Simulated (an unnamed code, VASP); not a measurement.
# BP: VASP beside the unnamed code

Wanted: the spread between two codes on one cell, functional and k mesh. The cell is taken from a series of runs on this material, whose earlier steps may have relaxed, scaled, displaced or heated it; both programs get it as it stands.

Program: the unnamed code. Level of theory: plane waves, with VASP 6.6.1 beside it; LDA. Results are calculated unless marked as measured.

## Step 1: The starting structure

It takes space group P6_3mc (No. 186, hexagonal). The conventional cell has a = 3.159 Å, b = 3.159 Å, c = 5.241 Å, α = 90.00°, β = 90.00°, γ = 120.00°. Nearest to B lie 4 P at 1.94 to 1.96 Å. P has 4 B at 1.94 to 1.96 Å nearest. Farther neighbours are not listed.

Coordinates:

```cif
data_structure
_symmetry_space_group_name_H-M 'P 1'
_symmetry_Int_Tables_number 1
_cell_length_a 3.1586
_cell_length_b 3.1586
_cell_length_c 5.2415
_cell_angle_alpha 90.000
_cell_angle_beta 90.000
_cell_angle_gamma 120.000
_cell_volume 45.29
loop_
_atom_site_label
_atom_site_type_symbol
_atom_site_fract_x
_atom_site_fract_y
_atom_site_fract_z
_atom_site_occupancy
B1 B 0.66667 0.33333 0.50046 1
B2 B 0.33333 0.66667 0.00046 1
P3 P 0.66667 0.33333 0.87454 1
P4 P 0.33333 0.66667 0.37454 1
```

## Step 2: unnamed code: relaxation of cell and atoms, LDA, pair 1

The unnamed code runs on its PAW soft_1 files.

The relaxed volume is the usual yardstick between codes: in a stiff, nearly cubic crystal its relative difference is about their pressure difference at one cell divided by the bulk modulus.

input.yaml reads:

```yaml
crystal:
  lattice:
    - [3.1585840011, 0.0, 0.0]
    - [-1.5792920006, 2.7354139849, 0.0]
    - [0.0, 0.0, 5.2414520873]
  atoms:
    - { symbol: B, position: [0.6666666667, 0.3333333333, 0.5004607835] }
    - { symbol: B, position: [0.3333333333, 0.6666666667, 0.0004607835] }
    - { symbol: P, position: [0.6666666667, 0.3333333333, 0.8745392165] }
    - { symbol: P, position: [0.3333333333, 0.6666666667, 0.3745392165] }
kpoints:
  mp_grid: { grid: [9, 9, 6] }
hamiltonian:
  xc: lda
  pseudopotentials: { kind: paw, paw: { folder: soft_1 }, xc_functional: pbe }
scf:
  occupations: { method: fixed }
output:
  forces: true
  stress: true
  eigenvalues: true
relax:
  adjacent_minimum: "off"
  f_tol: 0.001
  max_steps: 60
  cell: { stress_tol: 0.01 }
```

Command:

```sh
> dft run input.yaml --threads 4 --pin off --max-ram 10240MiB --backend cpu --events-out ev --progress --plain --runs-dir out
```

Numbers of over 12 decimals in the logs are rounded to 6 here.

Output:

```text
Engine: dft, x86_64-unknown-linux-gnu
Pseudopotentials: kind: paw
Pseudopotential: B, paw, valence charge 3, recommended cutoff 420 eV (normal), soft_1/B.paw
Pseudopotential: P, paw, valence charge 5, recommended cutoff 420 eV (normal), soft_1/P.paw
Functional definition: SPW92
  exchange = slater_x
  correlation = pw_c
Crystal: 4 atoms, lattice volume = 45.286 Å³
Basis set: ecut = 420 eV, 881 PW (Γ)
Bands: 12, of which v1, the nominal top of the filled ones, is band 8 counted from 1 (7 counted from 0)
Symmetry: 12 space group operations
Space group: P63mc (ITA 186), of the structure as read, at distance tolerance 3.6e-5 Å
k-points: 48 of 486 (time reversal used)
Non-local potential: B, projectors of the file, l = 0: 2, l = 1: 2, l = 2: 1
Non-local potential: P, projectors of the file, l = 0: 2, l = 1: 2, l = 2: 1
PAW form: soft (Blöchl's): semilocal exchange-correlation on the pseudo side does not see the compensation charge
PAW frozen core: B, regenerated for the run's functional, and the local potential with it (the file was generated under x = pbe(κ = 0.804, μ = 0.219515), c = pbe(β = 0.066725))
PAW frozen core: P, regenerated for the run's functional, and the local potential with it (the file was generated under x = pbe(κ = 0.804, μ = 0.219515), c = pbe(β = 0.066725))
PAW one-centre angular grid: B, 110 points (default); XC on 64 Gauss nodes
PAW one-centre angular grid: P, 110 points (default); XC on 64 Gauss nodes
Initial density: superposition of atomic densities (chi_scale 0.1, normalization cell, long waves kept (reshape's long-wave potential 0.00 eV rms))
Initial wavefunctions: pseudopotential atomic-orbital guess
Functional: x = slater, c = lda
SCF iter   1: F=—  HF=-1754.924335 eV  |F-HF|=—  |Δ(HF+E_count)|=         —  Δρ=9.63e-2  dr2=4.70e0  ethr=3.10e-3  ⟨swp⟩=5.0  Hψ=3425  notcnv=0  defer=86
preconditioner: auto → none  [insulator: Δε(μ)=2.011 eV  Ē_g=11.080 eV  n_scr=2 (ndim 8)  ℏωp=22.1 eV  f_vac=0.000  ε∞_Penn≈5.0]
SCF iter   2: F=—  HF=-1753.347146 eV  |F-HF|=—  |Δ(HF+E_count)|=    1.58e0  Δρ=2.97e-2  dr2=3.06e-1  ethr=3.10e-3  ⟨swp⟩=3.1  Hψ=1624  notcnv=0  defer=83
SCF iter   3: F=—  HF=-1753.245904 eV  |F-HF|=—  |Δ(HF+E_count)|=   1.01e-1  Δρ=1.13e-2  dr2=3.69e-2  ethr=1.91e-3  ⟨swp⟩=2.8  Hψ=1023  notcnv=0  defer=92
SCF iter   4: F=—  HF=-1753.234933 eV  |F-HF|=—  |Δ(HF+E_count)|=   1.10e-2  Δρ=1.56e-3  dr2=5.26e-4  ethr=2.31e-4  ⟨swp⟩=3.0  Hψ=1055  notcnv=0  defer=93
SCF iter   5: F=—  HF=-1753.234816 eV  |F-HF|=—  |Δ(HF+E_count)|=   1.16e-4  Δρ=6.94e-5  dr2=1.59e-6  ethr=3.29e-6  ⟨swp⟩=3.0  Hψ=980  notcnv=0  defer=93
SCF iter   6: F=—  HF=-1753.234817 eV  |F-HF|=—  |Δ(HF+E_count)|=   5.18e-7  Δρ=1.46e-5  dr2=5.44e-8  ethr=6.25e-10  ⟨swp⟩=9.9  Hψ=4308  notcnv=0
SCF iter   7: F=-1753.234817 eV  HF=-1753.234817 eV  |F-HF|=5.98e-10  |Δ(HF+E_count)|=   1.24e-8  Δρ=1.29e-6  dr2=8.63e-10  ethr=3.40e-10  ⟨swp⟩=2.6  Hψ=2168  notcnv=0
SCF 1 converged in 7 iterations: F = -1753.234817 eV  dr2 = 8.63e-10
  greatest PAW one-centre occupation: 0.763 electrons in one spin orbital (limit 2), on the P atom at site 3 (counted from 0), in its partial waves of l = 0
relax step   1: F+E_penalty+E_count = -1753.23481665 eV  Δ(F+E_penalty+E_count) = +0.000e0 eV  max|allowed force component| = 1.196e-3 eV/Å  Δτ_max = 0.0000 Å  P = -0.023 GPa  Ω = 45.286 Å³  (7 SCF iters, dr2 threshold 1.00e-7 eV, accepted)
[...]
relax step   2: F+E_penalty+E_count = -1753.23481912 eV  Δ(F+E_penalty+E_count) = -2.476e-6 eV  max|allowed force component| = 5.981e-4 eV/Å  Δτ_max = 0.0000 Å  P = -0.010 GPa  Ω = 45.283 Å³  energy of the carried Pulay correction = +2.068e-6 eV  (3 SCF iters, dr2 threshold 2.46e-9 eV, accepted)
[...]
relax step   3: F+E_penalty+E_count = -1753.23482098 eV  Δ(F+E_penalty+E_count) = -1.852e-6 eV  max|allowed force component| = 1.353e-4 eV/Å  Δτ_max = 0.0000 Å  P = +0.000 GPa  Ω = 45.280 Å³  energy of the carried Pulay correction = +3.810e-6 eV  (3 SCF iters, dr2 threshold 6.93e-10 eV, accepted)
[...]
relax step   4: F+E_penalty+E_count = -1753.23481725 eV  Δ(F+E_penalty+E_count) = +3.726e-6 eV  max|allowed force component| = 1.320e-4 eV/Å  Δτ_max = 0.0000 Å  P = +0.000 GPa  Ω = 45.280 Å³  stress off target by 3.54e-3 GPa  SCF on the basis re-selected at this cell (its energy is not comparable with the rows above)  (4 SCF iters)
basis re-selected at this cell: Δ(F+E_penalty+E_count) = +3.726e-6 eV, ΔP = -0.000 GPa vs the last step (what re-selecting the basis moved, of the pressure what is left beyond the Pulay correction that the steps carried, after the strain that the cell walked since its last selection, with what the two solves' SCF thresholds leave and, on support functions, any second-order correction that the steps lacked; it is no m [...]
SCF converged after 4 iterations
Free energy (F): -1753.234817 eV
Harris-Foulkes:  -1753.234817 eV  (|F-HF|=4.55e-13)
Internal energy: -1753.234817 eV  (E = F + TS)
E sigma→0 (E₀):  -1753.234817 eV
Fermi energy:    9.784660 eV
--- Per-component energies (eV) ---
  E_band       = 46.107544
  E_kinetic    = 244.830613
  E_local      = -123.635127  (includes V_loc(G=0)·N_el)
  E_nonlocal   = 83.524160
  E_hartree    = 34.035081
  E_xc         = -213.150700
  E_vxc        = -204.051285  (∫ρ·V_xc dr)
  E_paw        = -1202.855435  (= ΣΔE_a)
  E_vpaw       = -22.630995  (= ΣTr[D̂ρ^β])
  E_aug_tail   = 0.000017  (compensation charges beyond the density's cutoff)
  E_ewald      = -576.309797
  E_core_change = 0.326372  (= ΣΔE_core)
  E_smearing   = -0.000000  (= −TS)
  E_closure    = -0.000000  (closes the sum)
  Σ components = -1753.234817   (vs F -1753.234817, Δ=0.00e0)
--- Forces (eV/Å), atoms counted from 1 ---
  atom   1  B      0.00000000     0.00000000     0.00013014
  atom   2  B     -0.00000000    -0.00000000     0.00013014
  atom   3  P      0.00000000     0.00000000    -0.00013386
  atom   4  P      0.00000000    -0.00000000    -0.00013386
  max |Σ_I F_I| component: 7.44e-6 eV/Å
--- Stress (GPa, compression-positive) ---
       -0.001141      -0.000000       0.000000
        0.000000      -0.001141      -0.000000
        0.000000      -0.000000       0.003539
  P = ⅓ Tr σ = 0.0004 GPa (0.004 kbar)
--- Band table (eV; the first three rows and the last of 48) ---
  k-point 0: bands = [... 4 lower, 7.6241, 9.3220, 9.7847, 9.7847, 12.5131, 12.5131, 12.9835, 13.1307]
  k-point 1: bands = [... 4 lower, 7.7238, 8.3644, 9.5470, 9.5470, 12.7345, 12.7345, 13.1893, 13.3652]
  k-point 2: bands = [... 4 lower, 8.0147, 8.0147, 9.0239, 9.0239, 13.2597, 13.2597, 13.3504, 13.6463]
  k-point 47: bands = [... 4 lower, 3.0824, 3.0824, 6.8668, 6.8668, 12.9517, 12.9517, 14.5246, 14.5246]
--- Relaxed structure (3 steps of the walk, 3 accepted, 1 SCFs on fresh bases) ---
  F+E_penalty+E_count = -1753.23481725 eV   max|allowed force component| = 1.320e-4 eV/Å   (the final SCF, on the basis selected at the relaxed cell)
  cell:  # Å, volume = 45.2802 Å³
    - [3.158465, 2.886650941544063e-11, 0]
    - [-1.579232, 2.735311, 0]
    - [0, 0, 5.241138]
  atoms:
    - { symbol: B, position: [0.666667, 0.333333, 0.500466] }
    - { symbol: B, position: [0.333333, 0.666667, 0.000465527] }
    - { symbol: P, position: [0.666667, 0.333333, 0.874534] }
    - { symbol: P, position: [0.333333, 0.666667, 0.374534] }
```

The job ended after 2.2 s (4 threads of Intel Xeon Platinum 8488C (Sapphire Rapids), shared host; peak memory 0.47 GiB).

The column dr2 measures how far the density is from self-consistency, as an energy; F and HF (Harris–Foulkes) agree once it is small.

## Step 3: VASP: relaxation of cell and atoms, LDA, pair 1

The same cell, functional (in two slightly different forms) and mesh now go to VASP, with its own data sets.

Lines of VASP's logs that name or quote its potential files are left out.

INCAR reads:

```
SYSTEM = BP
PREC = Accurate
ENCUT = 500
EDIFF = 1E-07
NELM = 120
ISMEAR = 0
SIGMA = 0.01
LREAL = .FALSE.
ALGO = Normal
GGA = CA
NBANDS = 14
LORBIT = 11
LWAVE = .FALSE.
LCHARG = .FALSE.
ISIF = 3
IBRION = 2
NSW = 80
EDIFFG = -0.005
LASPH = .TRUE.
GGA_COMPAT = .FALSE.
NELMIN = 4
EFERMI = MIDGAP
```

POSCAR reads:

```
BP
1.0
    3.1585840000      0.0000000000      0.0000000000
   -1.5792920000      2.7354140000      0.0000000000
    0.0000000000      0.0000000000      5.2414520000
B P
2 2
Direct
    0.6666667276      0.3333334552      0.5004607502
    0.3333332724      0.6666665448      0.0004607502
    0.6666667276      0.3333334552      0.8745391544
    0.3333332724      0.6666665448      0.3745391544
```

KPOINTS reads:

```
Automatic mesh
0
Gamma
9 9 6
0 0 0
```

PAW data sets: B and P (LDA family, release 64).

Command:

```sh
> mpirun -np 1 vasp_std
```

Output:

```text
[banner, memory and clock lines left out]
running    1 mpi-ranks, on    1 nodes
 distrk:  each k-point on    1 cores,    1 groups
 distr:  one band on    1 cores,    1 groups

 POSCAR found type information on POSCAR B P
 POSCAR found :  2 types and       4 ions
 LDA part: xc-table for (Slater(with rela. corr.)+CA(PZ))
 , standard interpolation
 POSCAR, INCAR and KPOINTS ok, starting setup
 FFT: planning ... GRIDC
 FFT: planning ... GRID_SOFT
 FFT: planning ... GRID
 WAVECAR not read
 entering main loop
       N       E                     dE             d eps       ncg     rms          rms(c)
DAV:   1     0.300705227293E+02    0.30071E+02   -0.68155E+03  1344   0.974E+02
DAV:   2    -0.280753888609E+02   -0.58146E+02   -0.52410E+02  1840   0.165E+02
DAV:   3    -0.305335288190E+02   -0.24581E+01   -0.24364E+01  1856   0.326E+01
DAV:   4    -0.305566814888E+02   -0.23153E-01   -0.23142E-01  1554   0.374E+00
DAV:   5    -0.305569897977E+02   -0.30831E-03   -0.30825E-03  1842   0.405E-01    0.109E+01
DAV:   6    -0.290292424800E+02    0.15277E+01   -0.20366E+00  1566   0.889E+00    0.585E+00
DAV:   7    -0.287813475030E+02    0.24789E+00   -0.51202E-01  1752   0.437E+00    0.161E+00
DAV:   8    -0.287588937867E+02    0.22454E-01   -0.50412E-02  1578   0.150E+00    0.314E-01
DAV:   9    -0.287588292669E+02    0.64520E-04   -0.24119E-03  1788   0.348E-01    0.130E-01
DAV:  10    -0.287588311290E+02   -0.18621E-05   -0.16941E-04  1542   0.857E-02    0.381E-02
DAV:  11    -0.287588372120E+02   -0.60830E-05   -0.14008E-05  1716   0.245E-02    0.404E-02
DAV:  12    -0.287588360524E+02    0.11596E-05   -0.44168E-06  1530   0.119E-02    0.434E-03
DAV:  13    -0.287588361352E+02   -0.82764E-07   -0.36645E-07  1680   0.392E-03
   1 F= -.28758836E+02 E0= -.28758836E+02  d E =-.287588E+02
 curvature:   0.00 expect dE= 0.000E+00 dE for cont linesearch  0.000E+00
 trial: gam= 0.00000 g(F)=  0.119E-06 g(S)=  0.590E-04 ort = 0.000E+00 (trialstep = 0.100E+01)
 search vector abs. value=  0.591E-04
 bond charge predicted
       N       E                     dE             d eps       ncg     rms          rms(c)
DAV:   1    -0.287588808082E+02   -0.44756E-04   -0.92858E-04  1506   0.232E-01    0.414E-02
DAV:   2    -0.287588508162E+02    0.29992E-04   -0.43159E-05  1608   0.447E-02    0.266E-02
DAV:   3    -0.287588418396E+02    0.89765E-05   -0.22293E-05  1524   0.253E-02    0.684E-03
DAV:   4    -0.287588414846E+02    0.35507E-06   -0.77960E-07  1638   0.635E-03    0.529E-03
DAV:   5    -0.287588412752E+02    0.20933E-06   -0.27484E-07  1418   0.340E-03    0.213E-03
DAV:   6    -0.287588412708E+02    0.44772E-08   -0.24391E-08   810   0.100E-03
   2 F= -.28758841E+02 E0= -.28758841E+02  d E =-.513561E-05
 trial-energy change:   -0.000005  1 .order   -0.000006   -0.000059    0.000048
 step:   0.5516(harm=  0.5516)  dis= 0.00002  next Energy=   -28.758852 (dE=-0.163E-04)
 bond charge predicted
       N       E                     dE             d eps       ncg     rms          rms(c)
DAV:   1    -0.287588600634E+02   -0.18788E-04   -0.18708E-04  1506   0.104E-01    0.180E-02
DAV:   2    -0.287588540851E+02    0.59783E-05   -0.86582E-06  1596   0.200E-02    0.116E-02
DAV:   3    -0.287588522664E+02    0.18187E-05   -0.44351E-06  1524   0.113E-02    0.309E-03
DAV:   4    -0.287588521946E+02    0.71845E-07   -0.13731E-07   966   0.280E-03
   3 F= -.28758852E+02 E0= -.28758852E+02  d E =-.160594E-04
 curvature:  -0.28 expect dE=-0.181E-07 dE for cont linesearch -0.106E-07
 trial: gam= 0.00000 g(F)=  0.276E-07 g(S)=  0.378E-07 ort =-0.151E-05 (trialstep = 0.910E+00)
 search vector abs. value=  0.655E-07
 reached required accuracy - stopping structural energy minimisation
```

From OUTCAR (step 3):

```text
ion  position               nearest neighbor table
   1  0.667  0.333  0.500-   4 1.94   4 1.94   4 1.94   3 1.96
   2  0.333  0.667  0.000-   3 1.94   3 1.94   3 1.94   4 1.96
   3  0.667  0.333  0.875-   2 1.94   2 1.94   2 1.94   1 1.96
   4  0.333  0.667  0.375-   1 1.94   1 1.94   1 1.94   2 1.96

  LATTYP: Found a hexagonal cell.
 ALAT       =     3.1585840000
 C/A-ratio  =     1.6594309349

 Subroutine GETGRP returns: Found 12 space group operations
 (whereof  6 operations were pure point group operations)

The static configuration has the point symmetry C_3v.
 The point group associated with its full space group is C_6v.

 Found     48 irreducible k-points:

   k-points           NKPTS =     48   k-points in BZ     NKDIM =     48   number of bands    NBANDS=     14

   dimension x,y,z NGX =    24 NGY =   24 NGZ =   40
   dimension x,y,z NGXF=    48 NGYF=   48 NGZF=   80

   ENCUT  =  500.0 eV  36.75 Ry    6.06 a.u.   5.76  5.76  9.56*2*pi/ulx,y,z

   NELECT =      16.0000    total number of electrons

 k-points in reciprocal lattice and weights: Automatic mesh
   0.00000000  0.00000000  0.00000000       0.002
   0.11111111  0.00000000  0.00000000       0.012
   0.22222222  0.00000000  0.00000000       0.012
   0.33333333  0.00000000  0.00000000       0.012
   0.44444444  0.00000000  0.00000000       0.012
   0.11111111  0.11111111  0.00000000       0.012
   0.22222222  0.11111111  0.00000000       0.025
   0.33333333  0.11111111  0.00000000       0.025
   0.44444444  0.11111111  0.00000000       0.012
[...]
0.33333333  0.22222222  0.50000000       0.025
   0.33333333  0.33333333  0.50000000       0.004

 average (electrostatic) potential at core
       1 -29.5460       2 -29.5460       3 -81.9010       4 -81.9010

 E-fermi :   8.5032

 k-point     1 :       0.0000    0.0000    0.0000
  band No.  band energies     occupation
    ...
      4       5.9504      2.00000
      5       5.9504      2.00000
      6       7.6501      2.00000
      7       8.1142      2.00000
      8       8.1143      2.00000
      9      10.8442      0.00000
     10      10.8442      0.00000
     11      11.3169      0.00000
     12      11.4834      0.00000
     13      13.9326      0.00000
    ...

 k-point     2 :       0.1111    0.0000    0.0000
  band No.  band energies     occupation
    ...
      4       4.7259      2.00000
      5       5.5210      2.00000
      6       7.1170      2.00000
      7       7.3440      2.00000
      8       7.7429      2.00000
      9      10.6227      0.00000
     10      11.4283      0.00000
     11      11.6021      0.00000
     12      12.5305      0.00000
     13      13.9096      0.00000
    ...

 k-point     3 :       0.2222    0.0000    0.0000
  band No.  band energies     occupation
    ...
      4       2.5176      2.00000
      5       4.7224      2.00000
      6       5.0964      2.00000
      7       6.4679      2.00000
      8       7.0141      2.00000
      9      10.1129      0.00000
     10      12.0374      0.00000
     11      12.3662      0.00000
     12      13.5152      0.00000
     13      13.6793      0.00000
    ...

  Total        0.0011568      0.0011568      0.0006772      0.0000000      0.0000000      0.0000000
  in kB        0.0409575      0.0409575      0.0239786      0.0000000      0.0000000      0.0000000
  external PRESSURE =       0.0352979 kB  Pullay stress =       0.0000000 kB

  energy-cutoff  :      500.00
  volume of cell :       45.25
      direct lattice vectors                 reciprocal lattice vectors
     3.157750053  0.000000000  0.000000000     0.316681176  0.182835961  0.000000000
    -1.578875026  2.734691781 -0.000000000    -0.000000000  0.365671922  0.000000000
     0.000000000  0.000000000  5.239996213    -0.000000000  0.000000000  0.190839833

 POSITION                                       TOTAL-FORCE (eV/Angst)
 -----------------------------------------------------------------------------------
      1.57888      0.91156      2.62239         0.000000     -0.000000      0.000378
     -0.00000      1.82313      0.00239        -0.000000     -0.000000      0.000378
      1.57888      0.91156      4.58260        -0.000000     -0.000000     -0.000378
     -0.00000      1.82313      1.96260         0.000000      0.000000     -0.000378
 -----------------------------------------------------------------------------------
    total drift:                                0.000000     -0.000093      0.000054

  FREE ENERGIE OF THE ION-ELECTRON SYSTEM (eV)
  ---------------------------------------------------
  free  energy   TOTEN  =       -28.7588521946 eV

  energy  without entropy=      -28.7588521946  energy(sigma->0) =      -28.75885219

 reached required accuracy - stopping structural energy minimisation

 total charge
# of ion       s       p       d       tot
------------------------------------------
    1        0.668   1.321   0.000   1.989
    2        0.668   1.321   0.000   1.989
    3        0.995   1.600   0.000   2.595
    4        0.995   1.600   0.000   2.595
--------------------------------------------------
tot          3.326   5.842   0.000   9.169

[... 3 further parts left out ...]
```

## Step 4: Differences

Known differences besides the potentials themselves: the two LDA forms differ slightly; fixed occupations in the unnamed code, narrow Gaussian smearing in VASP; the cutoff is 420 eV in the unnamed code and 500 eV in VASP; VASP's log shows a relativistic correction to its local exchange, the unnamed code's none; the unnamed code adds a Pulay correction to the stress that steers its cell, VASP none. Total energies have different zeros and are not compared.

The two programs side by side:

```csv
quantity,unnamed code,VASP,difference
volume (Å³),45.28,45.25,+0.07 %
"edge a after relaxation, in the typed setting (Å)",3.159,3.158,+0.02 %
"edge c after relaxation, in the typed setting (Å)",5.241,5.240,+0.02 %
```

(Part 1 of 2 ends here.)

[Lines on the potential files, build, host, timing and source positions are cut from VASP's logs without a mark.]

[Logs are printed without paths, hosts, clocks, repeated set-up lines and the standing remarks that a program may print on its own settings, such as how far it seeks lower states.]

[Hosts, paths, dates, database ids (printed as entryN), source tags and the programs' standing remarks are cut or masked in the printed files.]

[VASP runs that did not converge can be left out without a line of their own.]
